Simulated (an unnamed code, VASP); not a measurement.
## Co: VASP beside the unnamed code

Wanted: the spread between two codes on one cell, functional and k mesh. The cell is a member of a volume series, scaled by 1.04 from a relaxed one, so a pressure remains.

Method: plane waves, with VASP 6.6.1 beside it; zone-centre phonons at LDA, in the unnamed code.

## Step 1: The structure

The structure is hexagonal, space group P6_3/mmc (No. 194). Conventional cell: a = 2.460 Å, b = 2.460 Å, c = 3.961 Å, α = 90.00°, β = 90.00°, γ = 120.00°. Nearest to Co lie 12 Co at 2.44 to 2.46 Å.

As a file:

```cif
data_structure
_symmetry_space_group_name_H-M 'P6_3/mmc'
_symmetry_Int_Tables_number 194
_cell_length_a 2.4597
_cell_length_b 2.4597
_cell_length_c 3.9610
_cell_angle_alpha 90.000
_cell_angle_beta 90.000
_cell_angle_gamma 120.000
_cell_volume 20.75
loop_
_atom_site_label
_atom_site_type_symbol
_atom_site_symmetry_multiplicity
_atom_site_Wyckoff_symbol
_atom_site_fract_x
_atom_site_fract_y
_atom_site_fract_z
_atom_site_occupancy
Co1 Co 2 c 0.33333 0.66667 0.25000 1
```

## Step 2: unnamed code: zone-centre phonons, LDA

The unnamed code runs on its default PAW (the set named soft_2) files.

Second derivatives magnify differences that forces hide, and they need a tight electronic threshold.

The input, input.yaml:

```yaml
crystal:
  lattice:
    - [2.4597260116, 0.0, 0.0]
    - [-1.2298630058, 2.1301852125, 0.0]
    - [0.0, 0.0, 3.9610468805]
  atoms:
    - { symbol: Co, position: [0.33333333, 0.66666667, 0.25], spin: 2.0 }
    - { symbol: Co, position: [0.66666667, 0.33333333, 0.75], spin: 2.0 }
hamiltonian:
  xc: lda
  pseudopotentials: { kind: paw }
magnetization:
  spin_polarized: true
kpoints:
  mp_grid: { grid: [24, 24, 14] }
scf:
  occupations: { method: gaussian, width: 0.05 }
phonons:
  method: dfpt
  qpoints: [[0, 0, 0]]
```

Command:

```
$ dft run input.yaml --threads 4 --pin off --max-ram 9216MiB --backend cpu --events-out ev --progress --plain --runs-dir out
```

Numbers of over 12 decimals in the logs are rounded to 6 here.

What it wrote:

```text
zone centre: on kpoints.mp_grid the ground state, and the responses unless they are solved on pairs of k-points, stand on 1256 of the mesh's 8064 k-points, reduced under 4 symmetry operations, with k and −k counted as one. Each operation leaves every solved displacement unchanged or reverses it
Engine: dft, aarch64-unknown-linux-gnu
Pseudopotentials: kind: paw
Pseudopotential: Co, paw, valence charge 17, recommended cutoff 420 eV (normal), Co.paw
Functional definition: SPW92
  exchange = slater_x
  correlation = pw_c
Crystal: 2 atoms, lattice volume = 20.755 Å³
Basis set: ecut = 420 eV, 391 PW (Γ), exchange–correlation on 36×36×60 points (8 copies of the dense FFT grid, shifted against one another)
Bands: 23, of which v1, the nominal top of the filled ones, is band 17 counted from 1 (16 counted from 0)
Symmetry: 24 space group operations
Space group: P63/mmc (ITA 194), of the structure as read, at distance tolerance 2.7e-5 Å
Magnetic group: BNS 194.263 (UNI 1493), of the structure as read, at distance tolerance 2.7e-5 Å
k-points: 488 of 8064
Non-local potential: Co, projectors of the file, l = 0: 3, l = 1: 2, l = 2: 3, l = 3: 1
PAW form: soft (Blöchl's): semilocal exchange-correlation on the pseudo side does not see the compensation charge
PAW frozen core: Co, regenerated for the run's functional, and the local potential with it (the file was generated under x = pbe(κ = 0.804, μ = 0.219515), c = pbe(β = 0.066725))
PAW one-centre angular grid: Co, 590 points (default); XC on 64 Gauss nodes
Initial density: superposition of atomic densities (chi_scale 0.1, normalization cell)
Starting moments: Σ|m| = 4 μB on 2 of 2 sites
Initial wavefunctions: pseudopotential atomic-orbital guess
Functional: x = slater, c = lda
SCF 1 converged in 11 iterations: F = -10125.514784 eV  dr2 = 2.66e-10
  greatest PAW one-centre occupation: 1.002 electrons in one spin orbital (limit 2), on the Co atom at site 1 (counted from 0), in its partial waves of l = 1
a single point of the input's cell can leave the moments in the input for a lower state (scf.lower_state_search): this run first made a single point of its cell. This run's own SCFs start from the density of the state that the single point found, with the moments in the input. The single point stayed on the moments in the input.
k-points: 1256 of 8064 (irreducible under 4 space group operations, time reversal used)
Initial density: read from a saved state, or passed on in memory by an earlier SCF of this step, an earlier step, the calling program or the single point that the run made first
Stability of the state it starts from, as read at its close in the collinear treatment: not read negative (Ritz values of 1 − χ₀K, real part plus size of imaginary part, from 0.19 to 0.86, by its mixing steps under the symmetry group of the SCF that read it); its run was given moments
Starting moments: Σ|m| = 4 μB on 2 of 2 sites; this step starts from the density that it was given
iter 1 solved again at ethr=4.37e-9 eV; its pass at ethr=3.10e-3 eV (dr2=1.49e-6 eV) is discarded
SCF iter   1: F=—  HF=-10125.514784 eV  |F-HF|=—  |Δ(HF+E_count)|=         —  Δρ=1.16e-6 (↑1.16e-6 ↓2.98e-7)  dr2=2.96e-11  dr2_m=9.24e-11  M=3.064 μB ∫|m|=3.274 μB  β_m=0.65  ethr=4.37e-9  ⟨swp⟩=4.0  Hψ=414743  notcnv=0
preconditioner: auto → none  [metal: Δε(μ)=0.006 eV  Ē_g=9.841 eV  σ=0.050 eV  W_gap=0.06  n_scr=2 (ndim 8)  ℏωp=34.6 eV  f_vac=0.000  D(μ)=1.66/eV (n_scr^D=22)]
SCF iter   2: F=—  HF=-10125.514784 eV  |F-HF|=—  |Δ(HF+E_count)|=   2.13e-8  Δρ=4.50e-7 (↑2.60e-7 ↓4.50e-7)  dr2=9.87e-12  dr2_m=2.19e-11  M=3.064 μB ∫|m|=3.274 μB  β_m=0.62  ethr=1.00e-12  ⟨swp⟩=2.6  Hψ=111200  notcnv=0
SCF iter   3: F=—  HF=-10125.514784 eV  |F-HF|=—  |Δ(HF+E_count)|=  2.73e-11  Δρ=3.76e-7 (↑3.76e-7 ↓1.07e-7)  dr2=2.30e-11  dr2_m=4.10e-12  M=3.064 μB ∫|m|=3.274 μB  β_m=0.55  ethr=1.00e-12  ⟨swp⟩=1.0  Hψ=57776  notcnv=0
SCF iter   4: F=—  HF=-10125.514784 eV  |F-HF|=—  |Δ(HF+E_count)|=  7.28e-12  Δρ=7.96e-8 (↑7.96e-8 ↓4.42e-8)  dr2=6.44e-13  dr2_m=1.52e-13  M=3.064 μB ∫|m|=3.274 μB  β_m=0.56  ethr=1.00e-12  ⟨swp⟩=1.0  Hψ=57783  notcnv=0
SCF iter   5: F=—  HF=-10125.514784 eV  |F-HF|=—  |Δ(HF+E_count)|=    0.00e0  Δρ=5.08e-8 (↑5.08e-8 ↓4.32e-8)  dr2=1.16e-12  dr2_m=2.14e-14  M=3.064 μB ∫|m|=3.274 μB  β_m=0.78  ethr=1.00e-12  ⟨swp⟩=1.0  Hψ=57776  notcnv=0
SCF iter   6: F=-10125.514784 eV  HF=-10125.514784 eV  |F-HF|=5.46e-12  |Δ(HF+E_count)|=  7.28e-12  Δρ=9.62e-8 (↑6.08e-8 ↓9.62e-8)  dr2=3.01e-12  dr2_m=7.84e-14  M=3.064 μB ∫|m|=3.274 μB  ethr=1.00e-12  ⟨swp⟩=3.3  Hψ=201365  notcnv=0
SCF 2 converged in 6 iterations: F = -10125.514784 eV  dr2 = 3.01e-12
DFPT response loops at Γ: preconditioner auto → Kerker (q_TF=auto, 2.962 Å⁻¹) (partly filled bands, converged f_vac=0.000); β = 1.00, the filter's whole step (`scf.mixing.beta` (0.30) is not read by the response loops under this deck's `scf.mixing.preconditioner`; to damp them name `kerker` or `kerker_dos`, under which they read `scf.mixing.beta`, and type it under 1.00, their step now; both keys bind the ground state too); Broyden in place of MSR1
SCF converged after 6 iterations
Magnetization: 3.0642 μB (18.5321 up, 15.4679 down)
Absolute magnetization: 3.2751 μB (∫|ρ↑−ρ↓|, with the PAW one-centre terms)
Spin contamination: 0.0339 ħ² per cell (⟨S²⟩ above its minimum at these occupations)
Per-site moments (μB) at R_I (Å): [(1.581147, 1.005284), (1.581147, 1.005284)]
Free energy (F): -10125.514784 eV
Harris-Foulkes:  -10125.514784 eV  (|F-HF|=5.46e-12)
Internal energy: -10125.512709 eV  (E = F + TS)
E sigma→0 (E₀):  -10125.513746 eV
Entropy (-TS):   -0.002075 eV (-1.037 meV/atom)
Fermi energy:    19.230657 eV
--- Per-component energies (eV) ---
  E_band       = -461.599684
  E_kinetic    = 910.365195
  E_local      = -5546.103826  (includes V_loc(G=0)·N_el)
  E_nonlocal   = 918.300911
  E_hartree    = 2322.059979
  E_xc         = -316.137157
  E_vxc        = -410.424696  (∫ρ·V_xc dr)
  E_paw        = -2904.690731  (= ΣΔE_a)
  E_vpaw       = -977.857453  (= ΣTr[D̂ρ^β])
  E_aug_tail   = 0.000060  (compensation charges beyond the density's cutoff)
  E_ewald      = -5510.143640
  E_core_change = 0.836501  (= ΣΔE_core)
  E_smearing   = -0.002075  (= −TS)
  E_closure    = -0.000000  (closes the sum)
  Σ components = -10125.514784   (vs F -10125.514784, Δ=0.00e0)
--- Band table (eV; the first three rows and the last of 2512) ---
  k-point 0 ↑: bands = [... 13 lower, 17.0323, 17.0323, 17.4025, 17.4025, 18.6312, 18.6312, 19.0962, 26.0575, ... 2 higher]
  k-point 1 ↑: bands = [... 13 lower, 17.0160, 17.0160, 17.4410, 17.4410, 18.6289, 18.6289, 18.8795, 26.3764, ... 2 higher]
  k-point 2 ↑: bands = [... 13 lower, 16.9699, 16.9699, 17.5427, 17.5427, 18.3408, 18.6198, 18.6198, 27.2287, ... 2 higher]
  k-point 1255 ↓: bands = [... 13 lower, 17.5035, 18.9061, 18.9061, 20.5139, 20.5139, 22.8657, 22.8657, 30.6354, ... 2 higher]
--- Phonons (Γ-DFPT): 2 representative perturbations + reference, on 1256 of 8064 k-points (Σ response iterations 6) ---
  k mesh reduced under 4 symmetry operations, with k and −k counted as one. Each operation leaves every solved displacement unchanged or reverses it
  ASR residual: 7.941e-5 → 0.000e0 eV/Å²; symmetrization residual: 7.665e-13 eV/Å²
  ASR residual per site (eV/Å²): 7.94e-5 7.94e-5
  Γ frequencies (cm⁻¹): 0.00 0.00 0.00 159.41 159.41 263.70
  non-analytic LO–TO correction: not included (Born effective charges unavailable; polar crystals: no LO–TO splitting at Γ)
--- Phonons (arbitrary-q DFPT): 1 explicit q-point ---
  q = [0, 0, 0] (of the zone-centre solve; hermiticity 5.90e-14, symmetrization 1.02e-13): -0.00 -0.00 -0.00 159.41 159.41 263.70
  sum rule: each row above includes the acoustic sum rule's correction from the zone centre's row sums; it moved no ω² by more than (0.61 cm⁻¹)²
```

Elapsed: 79 s, on 4 threads of Arm Neoverse V2, shared host; peak memory 3.2 GiB.

## Step 3: VASP: zone-centre phonons, LDA

The same cell, functional (in two slightly different forms), mesh and smearing now go to VASP, with its own data sets and cutoff.

Lines of VASP's logs that name or quote its potential files are left out.

The input, INCAR:

```
SYSTEM = Co
PREC = Accurate
ENCUT = 500
EDIFF = 1E-08
NELM = 100
ISMEAR = 0
SIGMA = 0.05
LREAL = .FALSE.
ALGO = Normal
GGA = CA
NBANDS = 19
ISPIN = 2
MAGMOM = 2 2
LASPH = .TRUE.
LMAXMIX = 4
LORBIT = 11
LWAVE = .FALSE.
LCHARG = .FALSE.
KPAR = 4
IBRION = 8
ISIF = 2
```

The input, POSCAR:

```
Co
1.0
    2.4597260116      0.0000000000      0.0000000000
   -1.2298630058      2.1301852125      0.0000000000
    0.0000000000      0.0000000000      3.9610468805
Co
2
Direct
    0.3333333300      0.6666666700      0.2500000000
    0.6666666700      0.3333333300      0.7500000000
```

The input, KPOINTS:

```
Automatic mesh
0
Gamma
24 24 14
0 0 0
```

The projector-augmented-wave data sets are Co (LDA family, release 64).

Command:

```
$ mpirun -np 4 vasp_std
```

What it wrote:

```text
[banner, memory and clock lines left out]
running    4 mpi-ranks, on    1 nodes
 distrk:  each k-point on    1 cores,    4 groups
 distr:  one band on    1 cores,    1 groups

 POSCAR found type information on POSCAR Co
 POSCAR found :  1 types and       2 ions
 LDA part: xc-table for (Slater(with rela. corr.)+CA(PZ))
 , standard interpolation
 POSCAR, INCAR and KPOINTS ok, starting setup
 FFT: planning ... GRIDC
 FFT: planning ... GRID_SOFT
 FFT: planning ... GRID
 WAVECAR not read
 entering main loop
       N       E                     dE             d eps       ncg     rms          rms(c)
DAV:   1     0.800873987772E+02    0.80087E+02   -0.78997E+03 39104   0.125E+03
DAV:   2    -0.145330727389E+02   -0.94620E+02   -0.85472E+02 37426   0.220E+02
DAV:   3    -0.184886926862E+02   -0.39556E+01   -0.38018E+01 40986   0.562E+01
DAV:   4    -0.185498890910E+02   -0.61196E-01   -0.61149E-01 46231   0.605E+00
DAV:   5    -0.185515434538E+02   -0.16544E-02   -0.16542E-02 42834   0.922E-01    0.160E+01
DAV:   6    -0.166898253195E+02    0.18617E+01   -0.83112E+00 40792   0.613E+01    0.730E+00
DAV:   7    -0.162715281696E+02    0.41830E+00   -0.13215E+00 42803   0.224E+01    0.394E+00
DAV:   8    -0.162436304590E+02    0.27898E-01   -0.12620E-02 56406   0.109E+00    0.175E+00
DAV:   9    -0.162277365194E+02    0.15894E-01   -0.20251E-03 61895   0.872E-01    0.440E-01
DAV:  10    -0.162265098981E+02    0.12266E-02   -0.39809E-04 48519   0.229E-01    0.731E-02
DAV:  11    -0.162264595400E+02    0.50358E-04   -0.19373E-05 46657   0.394E-02    0.355E-02
DAV:  12    -0.162264480498E+02    0.11490E-04   -0.35720E-06 49137   0.169E-02    0.169E-02
DAV:  13    -0.162264469098E+02    0.11400E-05   -0.15308E-06 57751   0.144E-02    0.526E-03
DAV:  14    -0.162264467426E+02    0.16718E-06   -0.12354E-07 46650   0.396E-03    0.100E-03
DAV:  15    -0.162264467413E+02    0.13206E-08   -0.62130E-09 24781   0.840E-04
   1 F= -.16226447E+02 E0= -.16225390E+02  d E =-.211351E-02  mag=     3.0234
 Linear response reoptimize wavefunctions to high precision
DAV:   1    -0.162264467417E+02   -0.37380E-09   -0.98368E-10 23365   0.492E-04
DAV:   2    -0.162264467417E+02   -0.22965E-10   -0.21212E-10 20884   0.113E-04
 Linear response DOF=           2
 Linear response progress:
  Degree of freedom:   1/  2
       N       E                     dE             d eps       ncg     rms          rms(c)
RMM:   1    -0.159992915107E+00   -0.15999E+00   -0.11640E-01257663   0.234E+00
RMM:   2    -0.157846948513E+00    0.21460E-02   -0.50677E-03278574   0.698E-01    0.507E-01
RMM:   3    -0.157185294601E+00    0.66165E-03   -0.19447E-03294384   0.279E-01    0.240E-01
RMM:   4    -0.157103952308E+00    0.81342E-04   -0.18360E-04314525   0.883E-02    0.583E-02
RMM:   5    -0.156944740182E+00    0.15921E-03   -0.17723E-04309039   0.855E-02    0.372E-02
RMM:   6    -0.156965877530E+00   -0.21137E-04   -0.14576E-05314009   0.361E-02    0.576E-02
RMM:   7    -0.156960175101E+00    0.57024E-05   -0.37726E-06281042   0.213E-02    0.588E-03
RMM:   8    -0.156949693685E+00    0.10481E-04   -0.70128E-07343144   0.550E-03    0.327E-03
RMM:   9    -0.156937882262E+00    0.11811E-04   -0.38137E-08336985   0.183E-03    0.781E-04
RMM:  10    -0.156936204154E+00    0.16781E-05    0.49527E-08357921   0.745E-04    0.246E-04
RMM:  11    -0.156935326277E+00    0.87788E-06   -0.49173E-09353879   0.288E-04    0.112E-04
RMM:  12    -0.156934431807E+00    0.89447E-06    0.87218E-08359337   0.126E-04    0.387E-05
RMM:  13    -0.156934265766E+00    0.16604E-06    0.26027E-08364670   0.766E-05    0.137E-05
RMM:  14    -0.156934253586E+00    0.12180E-07   -0.25768E-09374384   0.578E-05    0.602E-06
RMM:  15    -0.156934247993E+00    0.55930E-08    0.63307E-09368339   0.520E-05    0.287E-06
 first order change of Fermi-energy   0.40346E-05
 force on displaced ion       1 direction 1 :  -2.653   0.000   0.000
 Linear response progress:
  Degree of freedom:   2/  2
       N       E                     dE             d eps       ncg     rms          rms(c)
RMM:   1    -0.185744561107E+00   -0.18574E+00   -0.14748E-01 87224   0.252E+00
RMM:   2    -0.178219583508E+00    0.75250E-02   -0.57507E-03 87055   0.935E-01    0.513E-01
RMM:   3    -0.178237844452E+00   -0.18261E-04   -0.25982E-03 98670   0.328E-01    0.245E-01
RMM:   4    -0.178335468458E+00   -0.97624E-04   -0.23256E-04104296   0.980E-02    0.914E-02
RMM:   5    -0.178621707054E+00   -0.28624E-03   -0.89024E-05 85422   0.986E-02    0.244E-01
RMM:   6    -0.178528971118E+00    0.92736E-04   -0.13477E-04 96196   0.934E-02    0.185E-02
RMM:   7    -0.178572982737E+00   -0.44012E-04   -0.20816E-05110982   0.278E-02    0.700E-03
RMM:   8    -0.178562228399E+00    0.10754E-04   -0.25988E-07114222   0.680E-03    0.334E-03
RMM:   9    -0.178552949025E+00    0.92794E-05   -0.33056E-07114848   0.186E-03    0.156E-03
RMM:  10    -0.178549923451E+00    0.30256E-05   -0.16493E-07113020   0.897E-04    0.239E-04
RMM:  11    -0.178549732584E+00    0.19087E-06   -0.11634E-07121183   0.312E-04    0.904E-05
RMM:  12    -0.178549438546E+00    0.29404E-06    0.45166E-08117119   0.132E-04    0.479E-05
RMM:  13    -0.178549019332E+00    0.41921E-06    0.17392E-08121567   0.840E-05    0.126E-05
RMM:  14    -0.178548969142E+00    0.50190E-07    0.28469E-08118281   0.665E-05    0.441E-06
RMM:  15    -0.178548993858E+00   -0.24716E-07    0.29809E-08123288   0.599E-05    0.151E-06
RMM:  16    -0.178548993135E+00    0.72324E-09    0.26837E-08125500   0.571E-05    0.832E-07
 first order change of Fermi-energy   0.40071E-03
 force on displaced ion       1 direction 3 :  -0.000  -0.000  -7.417
 Linear response finished
```

(Part 1 of 2 ends here.)

[Lines on the potential files, build, host, timing and source positions are cut from VASP's logs without a mark.]

[Logs are printed without paths, hosts, clocks, repeated set-up lines and the standing remarks that a program may print on its own settings, such as how far it seeks lower states.]

[Hosts, paths, dates, database ids (printed as entryN), source tags and the programs' standing remarks are cut or masked in the printed files.]
